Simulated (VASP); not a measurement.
# VSi15C16 (a cell with a defect) in VASP: settings compared

VSi15C16 (a cell with a defect) is run at these levels: LDA, PBE; tasks: single point.

Everything below comes from runs of VASP 6.6.1. Logs are shortened: lines on timing, memory, paths and dates and some standing lists are left out, and cuts for length are marked.

**1. The cell of the first run**

The cell holds a defect, 32 atoms: a = 6.188 Å, b = 6.188 Å, c = 10.129 Å, α = 90.00°, β = 90.00°, γ = 120.00°.

**2. Single point, LDA**

File INCAR:

```
PREC = Accurate ; ENCUT = 520
EDIFF = 1E-6 ; ISMEAR = -1
SIGMA = 0.01 ; LREAL = Auto
LASPH = True ; NELM = 120
ALGO = Normal ; ISIF = 2
LWAVE = False ; LCHARG = False
GGA = CA ; NELECT = 136.0
NBANDS = 90 ; GGA_COMPAT = False
```

File KPOINTS:

```
Automatic mesh
0
Gamma
  1 1 1
  0.25 0.25 0.25
```

File POSCAR:

```
VSi15C16
1.0
    6.1879230256      0.0000000581      0.0000000000
   -3.0939615631      5.3588985078      0.0000000000
    0.0000000000      0.0000000000     10.1287833594
Si V C
15 1 16
Direct
    0.3348634012      0.1632882992      0.9384878786
    0.0038957534     -0.0008194308      0.6907184003
   -0.0036629083     -0.0041437189      0.1862776287
    0.3342963567      0.6643395189      0.9379098050
    0.1714940120      0.8380214509      0.4359565236
    0.0008700238      0.4963220481      0.6908807647
   -0.0042516959      0.5035753026      0.1860099263
    0.8337841984      0.1637562501      0.9379837927
    0.6587055396      0.3254340027      0.4356660904
    0.5013493122     -0.0043348596      0.6888738004
    0.4988563584     -0.0005007455      0.1862578296
    0.8339036213      0.6644283255      0.9381781697
    0.6660610176      0.8298522569      0.4375866997
    0.4982893771      0.4932561551      0.6902268624
    0.5033984248      0.5025181684      0.1863126178
    0.1571388577      0.3367540465      0.4340967542
    0.3362419544      0.1611797217      0.7514900684
    0.1647391097      0.3371978021      0.2462804149
    0.0067514196     -0.0019046524      0.5037107725
    0.0005935369     -0.0012887377      0.0007214741
    0.3351159643      0.6619085704      0.7503165540
    0.1652053372      0.8357021502      0.2497389422
   -0.0068816214      0.5035332667      0.5017894990
   -0.0002210439      0.4982146232      0.0002273520
    0.8352580869      0.1622695568      0.7504370442
    0.6636580475      0.3334418625      0.2496773078
    0.5012478694     -0.0041478097      0.5012572118
    0.5004546485     -0.0023424647      0.0007681124
    0.8344096780      0.6627425321      0.7499761142
    0.6647178502      0.8340715660      0.2506957128
    0.4975018532      0.4884695175      0.5027921875
    0.4995789424      0.4979042234      0.0006437063
```

Potentials or basis: VASP PAW LDA potentials, release 64 (Si, V_sv, C).

Launch:

```
cat potpaw_LDA.64/Si/POTCAR potpaw_LDA.64/V_sv/POTCAR potpaw_LDA.64/C/POTCAR > POTCAR
mpirun -np 1 vasp_std > vasp.out
```

OUTCAR:

```text
PREC = Accurate
   ENCUT = 520
   EDIFF = 1E-6
   ISMEAR = -1
   LREAL = Auto
   LASPH = True
   NELM = 120
   ISIF = 2
   GGA = CA
   NELECT = 136.0

 ion  position               nearest neighbor table
   1  0.335  0.163  0.938-  28 1.88  17 1.89  20 1.90  32 1.90  11 3.06   2 3.07  14 3.07   4 3.09
                             8 3.09  12 3.09  12 3.09   3 3.10  10 3.10  15 3.10   8 3.10   4 3.10
   2  0.004  0.999  0.691-  25 1.88  17 1.88  19 1.89  29 1.90  14 3.06   1 3.07   8 3.08  12 3.08
                             6 3.09  10 3.09  10 3.10   6 3.10   5 3.12  14 3.13  13 3.14
   3  0.996  0.996  0.186-  22 1.88  20 1.88  30 1.89  18 1.93   7 3.04  15 3.05   8 3.08  12 3.08
                            11 3.09   5 3.10   1 3.10  11 3.10  13 3.10  15 3.14   7 3.14
   4  0.334  0.664  0.938-  32 1.89  28 1.90  21 1.90  24 1.90   6 3.07  15 3.08  10 3.08  14 3.09
                             1 3.09   8 3.09  11 3.09  12 3.09  12 3.10   8 3.10   7 3.10   1 3.10
   5  0.171  0.838  0.436-  19 1.87  22 1.89  27 1.89  23 1.91   9 3.02  11 3.08  13 3.09   3 3.10
                             7 3.10  13 3.10  10 3.11   2 3.12
   6  0.001  0.496  0.691-  29 1.88  25 1.89  21 1.89  23 1.92   8 3.07   4 3.07  12 3.08   2 3.09
                            14 3.09  10 3.09  10 3.09  14 3.10   2 3.10
   7  0.996  0.504  0.186-  24 1.88  26 1.89  22 1.89  18 1.90  15 3.04   3 3.04  12 3.05  11 3.09
                            11 3.10   4 3.10   5 3.10   8 3.10   9 3.11   3 3.14  15 3.14
   8  0.834  0.164  0.938-  20 1.89  28 1.90  25 1.90  24 1.90   6 3.07   3 3.08   2 3.08   1 3.09
                            10 3.09  11 3.09  12 3.09   4 3.09   4 3.10  12 3.10   1 3.10   7 3.10
   9  0.659  0.325  0.436-  31 1.87  26 1.88  27 1.89  23 1.91   5 3.02  11 3.07  13 3.09  15 3.09
                            13 3.10   7 3.11  10 3.11  14 3.12
  10  0.501  0.996  0.689-  17 1.88  21 1.89  25 1.89  27 1.90   4 3.08  14 3.09   8 3.09   2 3.09
                             6 3.09   6 3.09   1 3.10   2 3.10  14 3.10  13 3.10   5 3.11   9 3.11
  11  0.499  0.999  0.186-  28 1.88  30 1.89  22 1.90  26 1.90   1 3.06   9 3.07   5 3.08  15 3.09
                             8 3.09   3 3.09   4 3.09   7 3.09   7 3.10   3 3.10  15 3.10  13 3.12
  12  0.834  0.664  0.938-  24 1.89  32 1.90  20 1.90  29 1.91   7 3.05  15 3.07   3 3.08   6 3.08
                             2 3.08  14 3.09   8 3.09   4 3.09   1 3.09   1 3.09   4 3.10   8 3.10
  13  0.666  0.830  0.438-  27 1.89  30 1.89  19 1.94  31 1.95   5 3.09   9 3.09  15 3.09   9 3.10
                             3 3.10  10 3.10   5 3.10  11 3.12  14 3.13   2 3.14
  14  0.498  0.493  0.690-  21 1.88  17 1.88  31 1.90  29 1.90   2 3.06   1 3.07   4 3.09   6 3.09
                            10 3.09  12 3.09  10 3.10   6 3.10   9 3.12   2 3.13  13 3.13
  15  0.503  0.503  0.186-  26 1.88  32 1.88  30 1.89  18 1.91   7 3.04   3 3.05  12 3.07   4 3.08
                            11 3.09  13 3.09   9 3.09  11 3.10   1 3.10   3 3.14   7 3.14
  16  0.157  0.337  0.434-  23 1.90  18 1.90  19 1.95  31 1.96
  17  0.336  0.161  0.751-  10 1.88   2 1.88  14 1.88   1 1.89
  18  0.165  0.337  0.246-   7 1.90  16 1.90  15 1.91   3 1.93
  19  0.007  0.998  0.504-   5 1.87   2 1.89  13 1.94  16 1.95
  20  0.001  0.999  0.001-   3 1.88   8 1.89   1 1.90  12 1.90
  21  0.335  0.662  0.750-  14 1.88   6 1.89  10 1.89   4 1.90
[... 9 lines left out ...]
  31  0.498  0.488  0.503-   9 1.87  14 1.90  13 1.95  16 1.96
  32  0.500  0.498  0.001-  15 1.88   4 1.89  12 1.90   1 1.90

  LATTYP: Found a hexagonal cell.
 ALAT       =     6.1879230256
 C/A-ratio  =     1.6368631797

  Lattice vectors:

 A1 = (   6.1879230256,   0.0000000581,   0.0000000000)
 A2 = (  -3.0939615631,   5.3588985078,   0.0000000000)
 A3 = (   0.0000000000,   0.0000000000,  10.1287833594)

Analysis of symmetry for initial positions (statically):
=====================================================================
 Subroutine PRICEL returns:
 Original cell was already a primitive cell.

 Routine SETGRP: Setting up the symmetry group for a
 hexagonal supercell.

 Subroutine GETGRP returns: Found  1 space group operations
 (whereof  1 operations were pure point group operations)
 out of a pool of 24 trial point group operations.

The static configuration has the point symmetry C_1 .

Analysis of symmetry for dynamics (positions and initial velocities):
=====================================================================
 Subroutine PRICEL returns:
 Original cell was already a primitive cell.

 Routine SETGRP: Setting up the symmetry group for a
 hexagonal supercell.

 Subroutine GETGRP returns: Found  1 space group operations
 (whereof  1 operations were pure point group operations)
 out of a pool of 24 trial point group operations.

The dynamic configuration has the point symmetry C_1 .

[... 96 lines left out ...]

  Cartesian coordinates                     Fractional coordinates (reciprocal lattice)
     0.161605112  0.093302757  0.000000000     1.000000000  0.000000000  0.000000000
    -0.000000002  0.186605511  0.000000000     0.000000000  1.000000000  0.000000000
     0.000000000  0.000000000  0.098728541     0.000000000  0.000000000  1.000000000

  Length of vectors
     0.186605511  0.186605511  0.098728541

  Shift w.r.t. Gamma in fractional coordinates (k-lattice)
     0.250000000  0.250000000  0.250000000

 Subroutine IBZKPT returns following result:
 ===========================================

 Found      6 irreducible k-points:

 Following reciprocal coordinates:
            Coordinates               Weight
  0.250000  0.250000  0.250000      2.000000
 -0.250000  0.500000  0.250000      2.000000
  0.500000  0.250000  0.250000      2.000000
 -0.250000 -0.250000  0.250000      2.000000
  0.250000  0.500000  0.250000      2.000000
  0.500000 -0.250000  0.250000      2.000000
   k-points           NKPTS =      6   k-points in BZ     NKDIM =      6   number of bands    NBANDS=     90
   number of dos      NEDOS =    301   number of ions     NIONS =     32
   total plane-waves  NPLWV = 184320
   dimension x,y,z NGX =    48 NGY =   48 NGZ =   80
   dimension x,y,z NGXF=    96 NGYF=   96 NGZF=  160
   ions per type =              15   1  16
   NGX,Y,Z   is equivalent  to a cutoff of  12.90, 12.90, 13.13 a.u.
   NGXF,Y,Z  is equivalent  to a cutoff of  25.79, 25.79, 26.26 a.u.
 SYSTEM =  unknown system
   PREC   = accura    normal or accurate (medium, high low for compatibility)
   ISTART =      0    job   : 0-new  1-cont  2-samecut
   ICHARG =      2    charge: 1-file 2-atom 10-const
   ISPIN  =      1    spin polarized calculation?
   LNONCOLLINEAR =      F non collinear calculations
   LSORBIT =      F    spin-orbit coupling
   LASPH  =      T    aspherical Exc in radial PAW
   ENCUT  =  520.0 eV  38.22 Ry    6.18 a.u.  11.51 11.51 18.83*2*pi/ulx,y,z
   NELM   =    120;   NELMIN=  2; NELMDL= -5     # of ELM steps
   EDIFF  = 0.1E-05   stopping-criterion for ELM
   LREAL  =      T    real-space projection
   EDIFFG = 0.1E-04   stopping-criterion for IOM
   NSW    =      0    number of steps for IOM
   IBRION =     -1    ionic relax: 0-MD 1-quasi-New 2-CG
   NFREE  =      0    steps in history (QN), initial steepest desc. (CG)
   ISIF   =      2    stress and relaxation
   ISYM   =      2    0-nonsym 1-usesym 2-fastsym
   POTIM  = 0.5000    time-step for ionic-motion
   TEBEG  =    0.0;   TEEND  =   0.0 temperature during run
   PSTRESS=    0.0 pullay stress
   NELECT =     136.0000    total number of electrons
   NUPDOWN=      -1.0000    fix difference up-down
   EMIN   =  10.00;   EMAX   =-10.00  energy-range for DOS
   EFERMI =   0.00;   METHOD = LEGACY
   ISMEAR =    -1;   SIGMA  =   0.01  broadening in eV -4-tet -1-fermi 0-gaus
   EFERMI_NEDOS =   21; number of points for ismear=-14 and -15
   IALGO  =     38    algorithm
   IMIX   =      4    mixing-type and parameters
     AMIX     =   0.40;   BMIX     =  1.00
     AMIX_MAG =   1.60;   BMIX_MAG =  1.00
  volume/ion in A,a.u.               =      10.50        70.83
  Fermi-wavevector in a.u.,A,eV,Ry     =   1.211142  2.288727 19.957924  1.466866
  Thomas-Fermi vector in A             =   2.346667
   LORBIT       =      0    0 simple, 1 ext, 2 COOP (PROOUT), +10 PAW based schemes
   GGA     = CA    functional components
   LHFCALC =     F    Hartree Fock is set to
   AEXX    =    0.0000 exact exchange contribution
   IVDW    =     0    specifies the selected vdW correction
   LEPSILON=     F    determine dielectric tensor
   LRPA    =     F    only Hartree local field effects (RPA)
 non-spin polarized calculation
  energy-cutoff  :      520.00
  volume of cell :      335.88
 maximum number of plane-waves:      9024
 NGX is ok and might be reduce to    48
   NGX = 23   NGY = 23   NGZ = 37

 number of electron     136.0000005 magnetization

 Free energy of the ion-electron system (eV)
  ---------------------------------------------------
  ext. energy  EPLUGINS =         0.00000000
  ---------------------------------------------------
  free energy    TOTEN  =      -281.47565913 eV

  energy without entropy =     -281.47565913  energy(sigma->0) =     -281.47565913

 E-fermi :   7.4387     XC(G=0): -11.5420

 val. band max:        7.1990528752   @ k =  -0.2500  -0.2500   0.2500
 cond. band min:       8.7116101674   @ k =   0.2500   0.5000   0.2500
 fundamental gap:      1.5125572922
 Fermi energy:         7.4386811936

 k-point     1 :       0.2500    0.2500    0.2500
  band No.  band energies     occupation
      1     -55.9159      2.00000
      2     -30.2972      2.00000
      3     -30.2414      2.00000
      4     -30.1334      2.00000
      5      -6.3688      2.00000
      6      -5.7969      2.00000
[... 487 lines left out ...]
     79      12.6314      0.00000
     80      13.0665      0.00000
 [bands above 80 left out]

------------------------ aborting loop because EDIFF is reached ----------------------------------------

  FORCE on cell =-STRESS in cart. coord.  units (eV):
  Direction    XX          YY          ZZ          XY          YZ          ZX
  --------------------------------------------------------------------------------------
  -------------------------------------------------------------------------------------
  Total      -27.3372469    -30.2174664    -19.2326033     -2.4892912      0.0057514     -0.3654761
  in kB     -130.4030168   -144.1421220    -91.7425773    -11.8743151      0.0274349     -1.7433793
  external PRESSURE =    -122.0959054 kB  Pullay stress =       0.0000000 kB

 VOLUME and BASIS-vectors are now :
 -----------------------------------------------------------------------------
  energy-cutoff  :      520.00
  volume of cell :      335.88
      direct lattice vectors                 reciprocal lattice vectors
     6.187923026  0.000000058  0.000000000     0.161605112  0.093302757  0.000000000
    -3.093961563  5.358898508  0.000000000    -0.000000002  0.186605511  0.000000000
     0.000000000  0.000000000 10.128783359     0.000000000  0.000000000  0.098728541

 POSITION                                       TOTAL-FORCE (eV/Angst)
 -----------------------------------------------------------------------------------
      1.56690      0.87505      9.50574        -0.082635      0.074447      0.005238
     -3.06732      5.35451      6.99614         0.044678     -0.060258      0.034900
      3.08412      5.33669      1.88677        -0.082840      0.073386      0.038434
      0.01316      3.56013      9.49989        -0.091559      0.050465     -0.009912
     -1.53161      4.49087      4.41571         0.159823     -0.278686     -0.004112
     -1.53022      2.65974      6.99778         0.159487     -0.089785     -0.147544
[... 24 lines left out ...]
      1.56720      2.61766      5.09267        -0.558621      0.683989     -0.089603
      1.55086      2.66822      0.00652         0.087099     -0.035093      0.010538
 -----------------------------------------------------------------------------------
    total drift:                               -0.031608      0.043306     -0.016560

  FREE ENERGIE OF THE ION-ELECTRON SYSTEM (eV)
  ---------------------------------------------------
  free  energy   TOTEN  =      -281.4756591259 eV

  energy  without entropy=     -281.4756591259  energy(sigma->0) =     -281.47565913
```

It took 9.2 min on 1 thread of Intel Xeon 8481C, shared host; peak memory 0.4 GiB.

What came out:

| Item | Value |
| --- | --- |
| Free energy | -281.4757 eV |
| Largest force | 0.966 eV/Å |

Forces on the atoms (eV/Å):
```
Si  -0.083  0.074  0.005
Si   0.045 -0.060  0.035
Si  -0.083  0.073  0.038
Si  -0.092  0.050 -0.010
Si   0.160 -0.279 -0.004
Si   0.159 -0.090 -0.148
Si  -0.114  0.061 -0.030
Si  -0.110  0.052 -0.012
Si   0.377 -0.023  0.009
Si   0.109 -0.044 -0.020
Si  -0.072  0.061 -0.026
Si  -0.105  0.026  0.022
Si   0.008  0.008  0.040
Si   0.041 -0.023  0.049
Si  -0.047  0.071 -0.031
V    0.889 -0.377 -0.033
C   -0.169  0.095  0.008
C    0.111 -0.261  0.200
C   -0.782  0.081 -0.212
C    0.043 -0.036 -0.006
C   -0.169  0.100  0.017
C    0.167 -0.112  0.014
C    0.056 -0.029  0.138
C    0.078 -0.023  0.025
C   -0.174  0.098  0.032
C    0.144 -0.105 -0.015
C   -0.052  0.011 -0.005
C    0.083 -0.049  0.011
C   -0.173  0.118 -0.004
C    0.225 -0.120 -0.008
C   -0.559  0.684 -0.090
C    0.087 -0.035  0.011
```

Levels at points of the mesh, in eV from the Fermi level:
| k point | band 66 | band 67 | band 68 | band 69 | band 70 | band 71 |
| --- | --- | --- | --- | --- | --- | --- |
| (0.25, 0.25, 0.25) | -0.71 | -0.53 | -0.25 | 1.28 | 1.69 | 2.49 |

Caveat: the k points lie up to 0.59 Å⁻¹ apart; the cell carries a net charge on a neutralising background, which shifts energy and pressure; the cell is charged against a uniform background, so pressure and absolute levels hang on convention.

**3. Single point, PBE**

File INCAR:

```
SYSTEM = VSi15C16
  PREC = Accurate
  ENCUT = 520
  EDIFF = 1E-6
  ISMEAR = 0
  SIGMA = 0.01
  LREAL = Auto
  LASPH = .TRUE.
  NELM = 120
  ALGO = Normal
  ISIF = 2
  LWAVE = .FALSE.
  LCHARG = .TRUE.
  GGA = PE
  LELF = .TRUE.
  LVHAR = .TRUE.
  NELECT = 136.0
  NBANDS = 90
  GGA_COMPAT = .FALSE.
```

KPOINTS is that of step 2.

POSCAR: that of step 2 with these lines changed.

```diff
@@ -2,5 +2,5 @@
 1.0
-    6.1879230256      0.0000000581      0.0000000000
-   -3.0939615631      5.3588985078      0.0000000000
-    0.0000000000      0.0000000000     10.1287833594
+    6.1879230296      0.0000000560      0.0000000000
+   -3.0939615633      5.3588985123      0.0000000000
+    0.0000000000      0.0000000000     10.1287833600
 Si V C
```

Potentials or basis: VASP PAW PBE potentials, release 64 (Si, V_sv, C).

Launch:

```
cat potpaw_PBE.64/Si/POTCAR potpaw_PBE.64/V_sv/POTCAR potpaw_PBE.64/C/POTCAR > POTCAR
mpirun -np 1 vasp_std > vasp.out
```

Run time: 7.2 min. Hardware: 1 thread of Intel Xeon 8481C, shared host; peak memory 0.48 GiB.

The run converged. Its results:

```
Free energy   : -256.2205 eV
Largest force : 0.967 eV/Å
```

Forces on the atoms (eV/Å):
```
Si  -0.089  0.079  0.004
Si   0.045 -0.081  0.047
Si  -0.090  0.084  0.031
Si  -0.096  0.050 -0.012
Si   0.151 -0.293 -0.004
Si   0.149 -0.083 -0.138
Si  -0.117  0.063 -0.043
Si  -0.111  0.056 -0.014
Si   0.385 -0.009  0.009
Si   0.113 -0.046 -0.011
Si  -0.074  0.063 -0.022
Si  -0.109  0.029  0.007
Si   0.042 -0.014  0.056
Si   0.058 -0.013  0.058
Si  -0.055  0.073 -0.038
V    0.889 -0.379 -0.031
C   -0.168  0.094  0.009
C    0.122 -0.269  0.005
C   -0.792 -0.075 -0.158
C    0.046 -0.035 -0.012
C   -0.171  0.103  0.012
C    0.182 -0.110  0.024
C   -0.105  0.065  0.204
C    0.085 -0.027  0.020
C   -0.178  0.098  0.026
C    0.150 -0.119 -0.006
C   -0.044  0.007  0.004
C    0.088 -0.052  0.005
C   -0.180  0.122 -0.005
C    0.216 -0.113  0.004
C   -0.432  0.771 -0.035
C    0.088 -0.039  0.004
```

Levels at points of the mesh, in eV from the Fermi level:
| k point | band 65 | band 66 | band 67 | band 68 | band 69 | band 70 | band 71 | band 72 |
| --- | --- | --- | --- | --- | --- | --- | --- | --- |
| (0.25, 0.25, 0.25) | -0.59 | -0.52 | -0.35 | -0.06 | 1.54 | 1.94 | 2.72 | 2.99 |

Caveat: the k points lie up to 0.59 Å⁻¹ apart; the cell carries a net charge on a neutralising background, which shifts energy and pressure; the cell is charged against a uniform background, so pressure and absolute levels hang on convention.
